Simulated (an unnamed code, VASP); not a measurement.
## LiCl: VASP beside the unnamed code

Aim: how closely do two programs agree when they are given the same cell, functional and k mesh? The cell comes out of the VASP series on this material, whose earlier steps may have relaxed, scaled or displaced it; both programs get it as it stands.

Method: plane waves, with VASP 6.6.1 beside it; band structure at r2SCAN with rVV10 and single point at r2SCAN with rVV10, in the unnamed code.

## Step 1: Set-up

It takes space group Fm-3m (No. 225, cubic). The conventional cell has a = 5.058 Å, b = 5.058 Å, c = 5.058 Å, α = 90.00°, β = 90.00°, γ = 90.00°. Nearest to Li lie 6 Cl at 2.53 Å. Cl has 6 Li at 2.53 Å nearest. Farther neighbours and most contacts between anions are not listed.

Structure file:

```cif
data_structure
_symmetry_space_group_name_H-M 'P 1'
_symmetry_Int_Tables_number 1
_cell_length_a 3.5767
_cell_length_b 3.5767
_cell_length_c 3.5767
_cell_angle_alpha 60.000
_cell_angle_beta 60.000
_cell_angle_gamma 60.000
_cell_volume 32.35
loop_
_atom_site_label
_atom_site_type_symbol
_atom_site_fract_x
_atom_site_fract_y
_atom_site_fract_z
_atom_site_occupancy
Li1 Li 0.00000 0.00000 0.00000 1
Cl2 Cl 0.50000 0.50000 0.50000 1
```

## Step 2: VASP: band structure, r2SCAN with rVV10

The same path points are solved in both programs, so levels can be compared one by one.

Lines of VASP's logs that name or quote its potential files are left out.

File INCAR:

```
SYSTEM = LiCl
PREC = Accurate
ENCUT = 650
EDIFF = 1E-06
NELM = 100
ISMEAR = 0
SIGMA = 0.05
LREAL = .FALSE.
ALGO = Normal
METAGGA = R2SCAN
LUSE_VDW = .TRUE.
IVDW_NL = 2
BPARAM = 11.95
CPARAM = 0.0093
LASPH = .TRUE.
NBANDS = 17
LORBIT = 11
LWAVE = .FALSE.
LCHARG = .FALSE.
KPAR = 2
```

File POSCAR:

```
LiCl
1.0
    0.0000000000      2.5291077403      2.5291077403
    2.5291077403      0.0000000000      2.5291077403
    2.5291077403      2.5291077403      0.0000000000
Li Cl
1 1
Direct
    0.0000000000      0.0000000000      0.0000000000
    0.5000000000      0.5000000000      0.5000000000
```

File KPOINTS:

```
Automatic mesh
0
Gamma
8 8 8
0 0 0
```

File KPOINTS_OPT:

```
Line mode
16
Line-mode
Reciprocal
  0.00000000   0.00000000   0.00000000 GAMMA
  0.50000000   0.00000000   0.50000000 X

  0.50000000   0.00000000   0.50000000 X
  0.50000000   0.25000000   0.75000000 W

  0.50000000   0.25000000   0.75000000 W
  0.37500000   0.37500000   0.75000000 K

  0.37500000   0.37500000   0.75000000 K
  0.00000000   0.00000000   0.00000000 GAMMA

  0.00000000   0.00000000   0.00000000 GAMMA
  0.50000000   0.50000000   0.50000000 L

  0.50000000   0.50000000   0.50000000 L
  0.62500000   0.25000000   0.62500000 U

  0.62500000   0.25000000   0.62500000 U
  0.50000000   0.25000000   0.75000000 W

  0.50000000   0.25000000   0.75000000 W
  0.50000000   0.50000000   0.50000000 L

  0.50000000   0.50000000   0.50000000 L
  0.37500000   0.37500000   0.75000000 K

  0.62500000   0.25000000   0.62500000 U
  0.50000000   0.00000000   0.50000000 X
```

PAW data sets: Li_sv and Cl (PBE family, release 64).

Command:

```bash
mpirun -np 2 vasp_std
```

Numbers of over 12 decimals in the logs are rounded to 6 here.

What it wrote:

```text
[banner, memory and clock lines left out]
running    2 mpi-ranks, on    1 nodes
 distrk:  each k-point on    1 cores,    2 groups
 distr:  one band on    1 cores,    1 groups

 POSCAR found type information on POSCAR LiCl
 POSCAR found :  2 types and       2 ions
|                                                                             |
|               ----> ADVICE to this user running VASP <----                  |
|                                                                             |
|     You have switched on vdW-DFT.                                           |
|     This routine was written and supplied by Jiri Klimes. We recommend      |
|     that you carefully read and cite the following publications:            |
|       J. Klimes, D.R. Bowler, A. Michelides                                 |
|          J. Phys.: Cond Matt. 22 022201 (2010)                              |
|       J. Klimes, D.R. Bowler, A. Michelides                                 |
|          Phys. Rev. B. 83, 195131 (2011)                                    |
|     and references therein.                                                 |
|                                                                             |

|                                                                             |
|               ----> ADVICE to this user running VASP <----                  |
|                                                                             |
|     You enforced a specific xc type in the INCAR file but a different       |
|     [... a line on the potential file left out ...]
|     I HOPE YOU KNOW WHAT YOU ARE DOING!                                     |
|                                                                             |

 LDA part: xc-table for (None), standard interpolation
 POSCAR, INCAR and KPOINTS ok, starting setup
 FFT: planning ... GRIDC
 FFT: planning ... GRID_SOFT
 FFT: planning ... GRID
 WAVECAR not read
 entering main loop
       N       E                     dE             d eps       ncg     rms          rms(c)
Total rVV10 correction in eV:      0.2423148    10.2462457
Total rVV10 correction in eV:      0.2423148    10.2462457
DAV:   1     0.410098416985E+02    0.41010E+02   -0.44175E+03   986   0.648E+02
DAV:   2    -0.112637630788E+02   -0.52274E+02   -0.49149E+02  1371   0.138E+02
DAV:   3    -0.142309083845E+02   -0.29671E+01   -0.29486E+01  1264   0.303E+01
DAV:   4    -0.143088437657E+02   -0.77935E-01   -0.77897E-01  1378   0.466E+00
DAV:   5    -0.143100559275E+02   -0.12122E-02   -0.12120E-02  1262   0.502E-01    0.266E+00
Total rVV10 correction in eV:      0.2503698    10.2462452
Total rVV10 correction in eV:      0.2503698    10.2462452
DAV:   6    -0.123204944586E+02    0.19896E+01   -0.41899E-01  1084   0.374E+00    0.239E+00
Total rVV10 correction in eV:      0.2680803    10.2462452
Total rVV10 correction in eV:      0.2680803    10.2462452
DAV:   7    -0.123265051362E+02   -0.60107E-02   -0.13379E-01  1227   0.184E+00    0.682E-01
Total rVV10 correction in eV:      0.2614753    10.2462452
Total rVV10 correction in eV:      0.2614753    10.2462452
DAV:   8    -0.123223503848E+02    0.41548E-02   -0.36899E-02  1456   0.829E-01    0.760E-01
Total rVV10 correction in eV:      0.2670927    10.2462452
Total rVV10 correction in eV:      0.2670927    10.2462452
DAV:   9    -0.123210503068E+02    0.13001E-02   -0.55266E-03  1242   0.449E-01    0.991E-02
Total rVV10 correction in eV:      0.2670973    10.2462452
Total rVV10 correction in eV:      0.2670973    10.2462452
DAV:  10    -0.123211196752E+02   -0.69368E-04   -0.43760E-04  1343   0.147E-01    0.403E-02
Total rVV10 correction in eV:      0.2672119    10.2462452
Total rVV10 correction in eV:      0.2672119    10.2462452
DAV:  11    -0.123211417448E+02   -0.22070E-04   -0.11783E-05  1256   0.222E-02    0.540E-02
Total rVV10 correction in eV:      0.2672991    10.2462452
Total rVV10 correction in eV:      0.2672991    10.2462452
DAV:  12    -0.123212343666E+02   -0.92622E-04   -0.11685E-05  1487   0.170E-02    0.142E-02
Total rVV10 correction in eV:      0.2673224    10.2462452
Total rVV10 correction in eV:      0.2673224    10.2462452
DAV:  13    -0.123212111671E+02    0.23199E-04   -0.60828E-07  1436   0.497E-03    0.116E-02
Total rVV10 correction in eV:      0.2673023    10.2462452
Total rVV10 correction in eV:      0.2673023    10.2462452
DAV:  14    -0.123212109144E+02    0.25275E-06   -0.16521E-07   703   0.288E-03
Total rVV10 correction in eV:      0.2672980    10.2462452
Total rVV10 correction in eV:      0.2672980    10.2462452
Total rVV10 correction in eV:      0.2672977    10.2462452
Total rVV10 correction in eV:      0.2672977    10.2462452
   1 F= -.12321211E+02 E0= -.12321211E+02  d E =-.267659E-28
 Start KPOINTS_OPT (optional k-point list driver)
k-point batch [1-29\160]
       N       E                     dE             ncg
DAV:   1    -0.197550924409E+04   -0.11897E+05      986
DAV:   2    -0.338810133479E+04   -0.14126E+04     1320
DAV:   3    -0.346298767603E+04   -0.74886E+02     1347
DAV:   4    -0.346426836882E+04   -0.12807E+01     1506
DAV:   5    -0.346427864479E+04   -0.10276E-01     1351
DAV:   6    -0.346427876197E+04   -0.11718E-03     1434
DAV:   7    -0.346427876422E+04   -0.22473E-05     1351
DAV:   8    -0.346427876427E+04   -0.48670E-07     1153
[...]
k-point batch [146-160\160]
       N       E                     dE             ncg
DAV:   1     0.532273450602E+04   -0.80804E+04      510
DAV:   2     0.465596609642E+04   -0.66677E+03      680
DAV:   3     0.462206750416E+04   -0.33899E+02      696
DAV:   4     0.462124019622E+04   -0.82731E+00      723
DAV:   5     0.462122921325E+04   -0.10983E-01      755
DAV:   6     0.462122916260E+04   -0.50654E-04      738
DAV:   7     0.462122916230E+04   -0.29917E-06      740
```

Parts of OUTCAR (step 2):

```text
ion  position               nearest neighbor table
   1  0.000  0.000  0.000-   2 2.53   2 2.53   2 2.53   2 2.53   2 2.53   2 2.53
   2  0.500  0.500  0.500-   1 2.53   1 2.53   1 2.53   1 2.53   1 2.53   1 2.53

  LATTYP: Found a face centered cubic cell.
 ALAT       =     5.0582154806

 Subroutine GETGRP returns: Found 48 space group operations
 (whereof 48 operations were pure point group operations)

The static configuration has the point symmetry O_h .

 Found     29 irreducible k-points:

   k-points           NKPTS =     29   k-points in BZ     NKDIM =     29   number of bands    NBANDS=     17

   dimension x,y,z NGX =    30 NGY =   30 NGZ =   30
   dimension x,y,z NGXF=    60 NGYF=   60 NGZF=   60

   ENCUT  =  650.0 eV  47.77 Ry    6.91 a.u.   7.44  7.44  7.44*2*pi/ulx,y,z

   NELECT =      10.0000    total number of electrons

 k-points in reciprocal lattice and weights: Automatic mesh
   0.00000000  0.00000000  0.00000000       0.002
   0.12500000  0.00000000  0.00000000       0.016
   0.25000000  0.00000000  0.00000000       0.016
   0.37500000  0.00000000  0.00000000       0.016
   0.50000000  0.00000000  0.00000000       0.008
   0.12500000  0.12500000  0.00000000       0.012
   0.25000000  0.12500000  0.00000000       0.047
   0.37500000  0.12500000  0.00000000       0.047
   0.50000000  0.12500000  0.00000000       0.047
[...]
-0.37500000  0.50000000  0.12500000       0.023
  -0.25000000  0.50000000  0.25000000       0.012

 average (electrostatic) potential at core
       1 -65.9604       2 -95.7115

 E-fermi :   0.8912

 k-point     1 :       0.0000    0.0000    0.0000
  band No.  band energies     occupation
      1     -44.1896      2.00000
      2     -13.6314      2.00000
      3       0.5133      2.00000
      4       0.5133      2.00000
      5       0.5134      2.00000
      6       8.0219      0.00000
      7      13.1685      0.00000
      8      13.1685      0.00000
      9      13.1685      0.00000
     10      15.9848      0.00000
    ...

 k-point     2 :       0.1250    0.0000    0.0000
  band No.  band energies     occupation
      1     -44.1890      2.00000
      2     -13.5464      2.00000
      3      -0.0409      2.00000
      4       0.4661      2.00000
      5       0.4661      2.00000
      6       8.4712      0.00000
      7      12.4470      0.00000
      8      13.1655      0.00000
      9      13.1657      0.00000
     10      14.5621      0.00000
    ...

 k-point     3 :       0.2500    0.0000    0.0000
  band No.  band energies     occupation
      1     -44.1878      2.00000
      2     -13.3293      2.00000
      3      -1.1733      2.00000
      4       0.3581      2.00000
      5       0.3581      2.00000
      6       8.7171      0.00000
      7      12.0622      0.00000
      8      12.0625      0.00000
      9      12.5530      0.00000
     10      15.3609      0.00000
    ...

  Total       -0.0078743     -0.0078743     -0.0078743      0.0000000      0.0000000      0.0000000
  in kB       -0.3899358     -0.3899358     -0.3899358      0.0000000      0.0000000      0.0000000
  external PRESSURE =      -0.3899358 kB  Pullay stress =       0.0000000 kB

  energy-cutoff  :      650.00
  volume of cell :       32.35
      direct lattice vectors                 reciprocal lattice vectors
     0.000000000  2.529107740  2.529107740    -0.197698181  0.197698181  0.197698181
     2.529107740  0.000000000  2.529107740     0.197698181 -0.197698181  0.197698181
     2.529107740  2.529107740  0.000000000     0.197698181  0.197698181 -0.197698181

 POSITION                                       TOTAL-FORCE (eV/Angst)
 -----------------------------------------------------------------------------------
      0.00000      0.00000      0.00000        -0.000000      0.000000     -0.000000
      2.52911      2.52911      2.52911         0.000000     -0.000000      0.000000
 -----------------------------------------------------------------------------------
    total drift:                               -0.000000     -0.000000      0.000000

  FREE ENERGIE OF THE ION-ELECTRON SYSTEM (eV)
  ---------------------------------------------------
  free  energy   TOTEN  =       -12.3212109144 eV

  energy  without entropy=      -12.3212109144  energy(sigma->0) =      -12.32121091

 total charge
# of ion       s       p       d       tot
------------------------------------------
    1        2.005   0.011   0.000   2.016
    2        1.596   3.629   0.000   5.225
--------------------------------------------------
tot          3.601   3.639   0.000   7.241

[... 3 further parts left out ...]
```

The run ends at a pressure of -0.04 GPa.

## Step 3: unnamed code: band structure, r2SCAN with rVV10

The unnamed code runs on its default PAW (the set named soft_2) files.

The same cell, functional, mesh and smearing now go to the unnamed code, which takes its cutoff from its data sets.

File input.yaml:

```yaml
crystal:
  lattice:
    - [0.0, 2.5291077403, 2.5291077403]
    - [2.5291077403, 0.0, 2.5291077403]
    - [2.5291077403, 2.5291077403, 0.0]
  atoms:
    - { symbol: Li, position: [0.0, 0.0, 0.0] }
    - { symbol: Cl, position: [0.5, 0.5, 0.5] }
hamiltonian:
  xc: r2scan
  pseudopotentials: { kind: paw }
  dispersion: rvv10
kpoints:
  mp_grid: { grid: [8, 8, 8] }
  band_path:
    path:
      - [0.0, 0.0, 0.0]
      - [0.16667, 0.0, 0.16667]
      - [0.33333, 0.0, 0.33333]
      - [0.5, 0.0, 0.5]
      - [0.5, 0.08333, 0.58333]
      - [0.5, 0.18333, 0.68333]
      - [0.5, 0.25, 0.75]
      - [0.45, 0.3, 0.75]
      - [0.40833, 0.34167, 0.75]
      - [0.35, 0.35, 0.7]
      - [0.225, 0.225, 0.45]
      - [0.075, 0.075, 0.15]
      - [0.05, 0.05, 0.1]
      - [0.03333, 0.03333, 0.03333]
      - [0.23333, 0.23333, 0.23333]
      - [0.4, 0.4, 0.4]
      - [0.51667, 0.46667, 0.51667]
      - [0.55833, 0.38333, 0.55833]
      - [0.60833, 0.28333, 0.60833]
      - [0.60833, 0.25, 0.64167]
      - [0.55833, 0.25, 0.69167]
      - [0.51667, 0.25, 0.73333]
      - [0.5, 0.3, 0.7]
      - [0.5, 0.38333, 0.61667]
      - [0.5, 0.48333, 0.51667]
      - [0.475, 0.475, 0.55]
      - [0.425, 0.425, 0.65]
      - [0.38333, 0.38333, 0.73333]
      - [0.59167, 0.18333, 0.59167]
      - [0.55, 0.1, 0.55]
      - [0.5, 0.0, 0.5]
    npoints: 1
scf:
  occupations: { method: gaussian, width: 0.05 }
  n_extra_bands: 7
output:
  forces: true
  stress: true
  eigenvalues: true
```

Command:

```bash
dft run input.yaml --threads 2 --pin off --max-ram 4608MiB --backend cpu --events-out ev --progress --plain --runs-dir out
```

What it wrote:

```text
scf.n_extra_bands = 7 over 5 filled bands (N_el = 10.0): the run solves 12 bands
Engine: dft, aarch64-unknown-linux-gnu
Pseudopotentials: kind: paw
Pseudopotential: Li, paw, valence charge 3, recommended cutoff 500 eV (meta_gga), Li.paw
Pseudopotential: Cl, paw, valence charge 7, recommended cutoff 500 eV (meta_gga), Cl.paw
Functional definition: r2SCAN+rVV10
  parameter k0 = 0.174
  parameter k1 = 0.065
  parameter a1 = 4.9479
  exchange = r2scan_x(k0 = k0, k1 = k1, a1 = a1)
  correlation = r2scan_c + rvv10(11.95, 0.0093)
Crystal: 2 atoms, lattice volume = 32.354 Å³
Basis set: ecut = 500 eV, 869 PW (Γ), exchange–correlation on 120×120×120 points (64 copies of the dense FFT grid, shifted against one another)
Bands: 12, of which v1, the nominal top of the filled ones, is band 5 counted from 1 (4 counted from 0)
Symmetry: 48 space group operations
Space group: Fm-3m (ITA 225), of the structure as read, at distance tolerance 3.2e-5 Å
k-points: 29 of 512
Non-local potential: Li, projectors of the file, l = 0: 3, l = 1: 2, l = 2: 1
Non-local potential: Cl, projectors of the file, l = 0: 2, l = 1: 2, l = 2: 2
PAW form: soft (Blöchl's): semilocal exchange-correlation on the pseudo side does not see the compensation charge
rVV10 density: all electrons in the spheres
PAW frozen core: Cl, regenerated for the run's functional (the file was generated under x = pbe(κ = 0.804, μ = 0.219515), c = pbe(β = 0.066725))
PAW one-centre angular grid: Li, 302 points (default); XC on 327 of its mesh's 2665 points in the sphere
PAW one-centre angular grid: Cl, 302 points (default); XC on 160 Gauss nodes
Initial density: superposition of atomic densities (neutral atoms: chi_scale 0, normalization atom), corrected by the library's trained network
Initial wavefunctions: pseudopotential atomic-orbital guess
Functional: x = r2scan, c = r2scan + rvv10(b = 11.95, C = 0.0093); τ floored in thin density (d = 2e-4 eV/Å³)
SCF iter   1: F=—  HF=-1292.059115 eV  |F-HF|=—  |Δ(HF+E_count)|=         —  Δρ=4.66e-3  dr2=4.06e-3  dr2_τ=2.13e-3  ethr=1.77e-3  ⟨swp⟩=7.3  Hψ=2325  notcnv=0  defer=1
preconditioner: auto → none  [insulator: Δε(μ)=7.379 eV  Ē_g=18.027 eV  σ=0.050 eV  W_gap=1.00  n_scr=8 (ndim 8)  ℏωp=18.5 eV  f_vac=0.000  D(μ)=0.00/eV (n_scr^D=0)  ε∞_Penn≈2.0]
SCF iter   2: F=—  HF=-1292.080428 eV  |F-HF|=—  |Δ(HF+E_count)|=   2.13e-2  Δρ=1.97e-3  dr2=5.91e-4  dr2_τ=6.06e-5  ethr=4.06e-5  ⟨swp⟩=2.1  Hψ=825  notcnv=0  defer=70
SCF iter   3: F=—  HF=-1292.080433 eV  |F-HF|=—  |Δ(HF+E_count)|=   5.61e-6  Δρ=6.42e-4  dr2=6.05e-5  dr2_τ=9.40e-6  ethr=5.91e-6  ⟨swp⟩=1.0  Hψ=278  notcnv=0  defer=70
SCF iter   4: F=—  HF=-1292.080445 eV  |F-HF|=—  |Δ(HF+E_count)|=   1.15e-5  Δρ=2.62e-5  dr2=1.96e-7  dr2_τ=2.47e-8  ethr=6.05e-7  ⟨swp⟩=1.9  Hψ=413  notcnv=0  defer=70
iter 5 did not close the SCF: its close was put off for the readings that it lacked (scf_convergence_deferred on its scf_iter line)
SCF iter   5: F=-1292.080445 eV  HF=-1292.080445 eV  |F-HF|=6.67e-9  |Δ(HF+E_count)|=   1.96e-7  Δρ=6.55e-6  dr2=2.43e-9  dr2_τ=1.06e-9  ethr=1.96e-9  ⟨swp⟩=2.0  Hψ=381  notcnv=0  defer=70
SCF iter   6: F=-1292.080445 eV  HF=-1292.080445 eV  |F-HF|=1.68e-11  |Δ(HF+E_count)|=   7.20e-9  Δρ=6.20e-7  dr2=1.32e-10  dr2_τ=1.36e-11  ethr=2.43e-11  ⟨swp⟩=5.2  Hψ=1557  notcnv=0
SCF 1 converged in 6 iterations: F = -1292.080445 eV  dr2 = 1.32e-10
  greatest PAW one-centre occupation: 0.999 electrons in one spin orbital (limit 2), on the Li atom at site 0 (counted from 0), in its partial waves of l = 0
NSCF: frozen V_eff on 31 k-points
SCF converged after 6 iterations
Free energy (F): -1292.080445 eV
Harris-Foulkes:  -1292.080445 eV  (|F-HF|=1.68e-11)
Internal energy: -1292.080445 eV  (E = F + TS)
E sigma→0 (E₀):  -1292.080445 eV
Fermi energy:    5.410494 eV
--- Per-component energies (eV) ---
  E_band       = -107.571224
  E_kinetic    = 183.899548
  E_local      = -315.434373  (includes V_loc(G=0)·N_el)
  E_nonlocal   = -4.942977
  E_hartree    = 91.565470
  E_xc         = -114.910414
  E_vxc        = -150.827833  (∫ρ·V_xc dr)
  E_paw        = -688.463110  (= ΣΔE_a)
  E_vpaw       = -11.387117  (= ΣTr[D̂ρ^β])
  E_aug_tail   = -0.000061  (compensation charges beyond the density's cutoff)
  E_vtau       = 7.990781  (kinetic-family band-sum trace: ∫τ·v_τ [+ j·A + Jᵃ·Aᵃ] dr)
  E_ewald      = -443.658121
  E_core_change = -0.136407  (= ΣΔE_core)
  E_smearing   = -0.000000  (= −TS)
  E_closure    = 0.000000  (closes the sum)
  Σ components = -1292.080445   (vs F -1292.080445, Δ=0.00e0)
--- Forces (eV/Å), atoms counted from 1 ---
  atom   1  Li    -0.00000000    -0.00000000    -0.00000000
  atom   2  Cl     0.00000000    -0.00000000    -0.00000000
  max |Σ_I F_I| component: 1.09e-29 eV/Å
--- Stress (GPa, compression-positive) ---
        0.504070       0.000000      -0.000000
        0.000000       0.504070      -0.000000
       -0.000000      -0.000000       0.504070
  P = ⅓ Tr σ = 0.5041 GPa (5.041 kbar)
--- Band table (eV; the first three rows and the last of 29) ---
  k-point 0: bands = [... 1 lower, -12.4509, 1.6977, 1.6977, 1.6977, 9.1229, 14.1904, 14.1904, 14.1904, ... 3 higher]
  k-point 1: bands = [... 1 lower, -12.3650, 1.1368, 1.6503, 1.6503, 9.5881, 13.5139, 14.2044, 14.2044, ... 3 higher]
  k-point 2: bands = [... 1 lower, -12.1453, -0.0054, 1.5420, 1.5420, 9.8696, 13.1510, 13.1510, 13.6365, ... 3 higher]
  k-point 28: bands = [... 1 lower, -11.5259, -0.6169, -0.6169, 0.5326, 12.1098, 12.7974, 12.9668, 12.9668, ... 3 higher]
```

Elapsed: 4 s, on 2 threads of Arm Neoverse N1, shared host; peak memory 0.4 GiB.

(Part 1 of 2 ends here.)

[Lines on the potential files, build, host, timing and source positions are cut from VASP's logs without a mark.]

[Logs are printed without paths, hosts, clocks, repeated set-up lines and the standing remarks that a program may print on its own settings, such as how far it seeks lower states.]

[Hosts, paths, dates, database ids (printed as entryN), source tags and the programs' standing remarks are cut or masked in the printed files.]
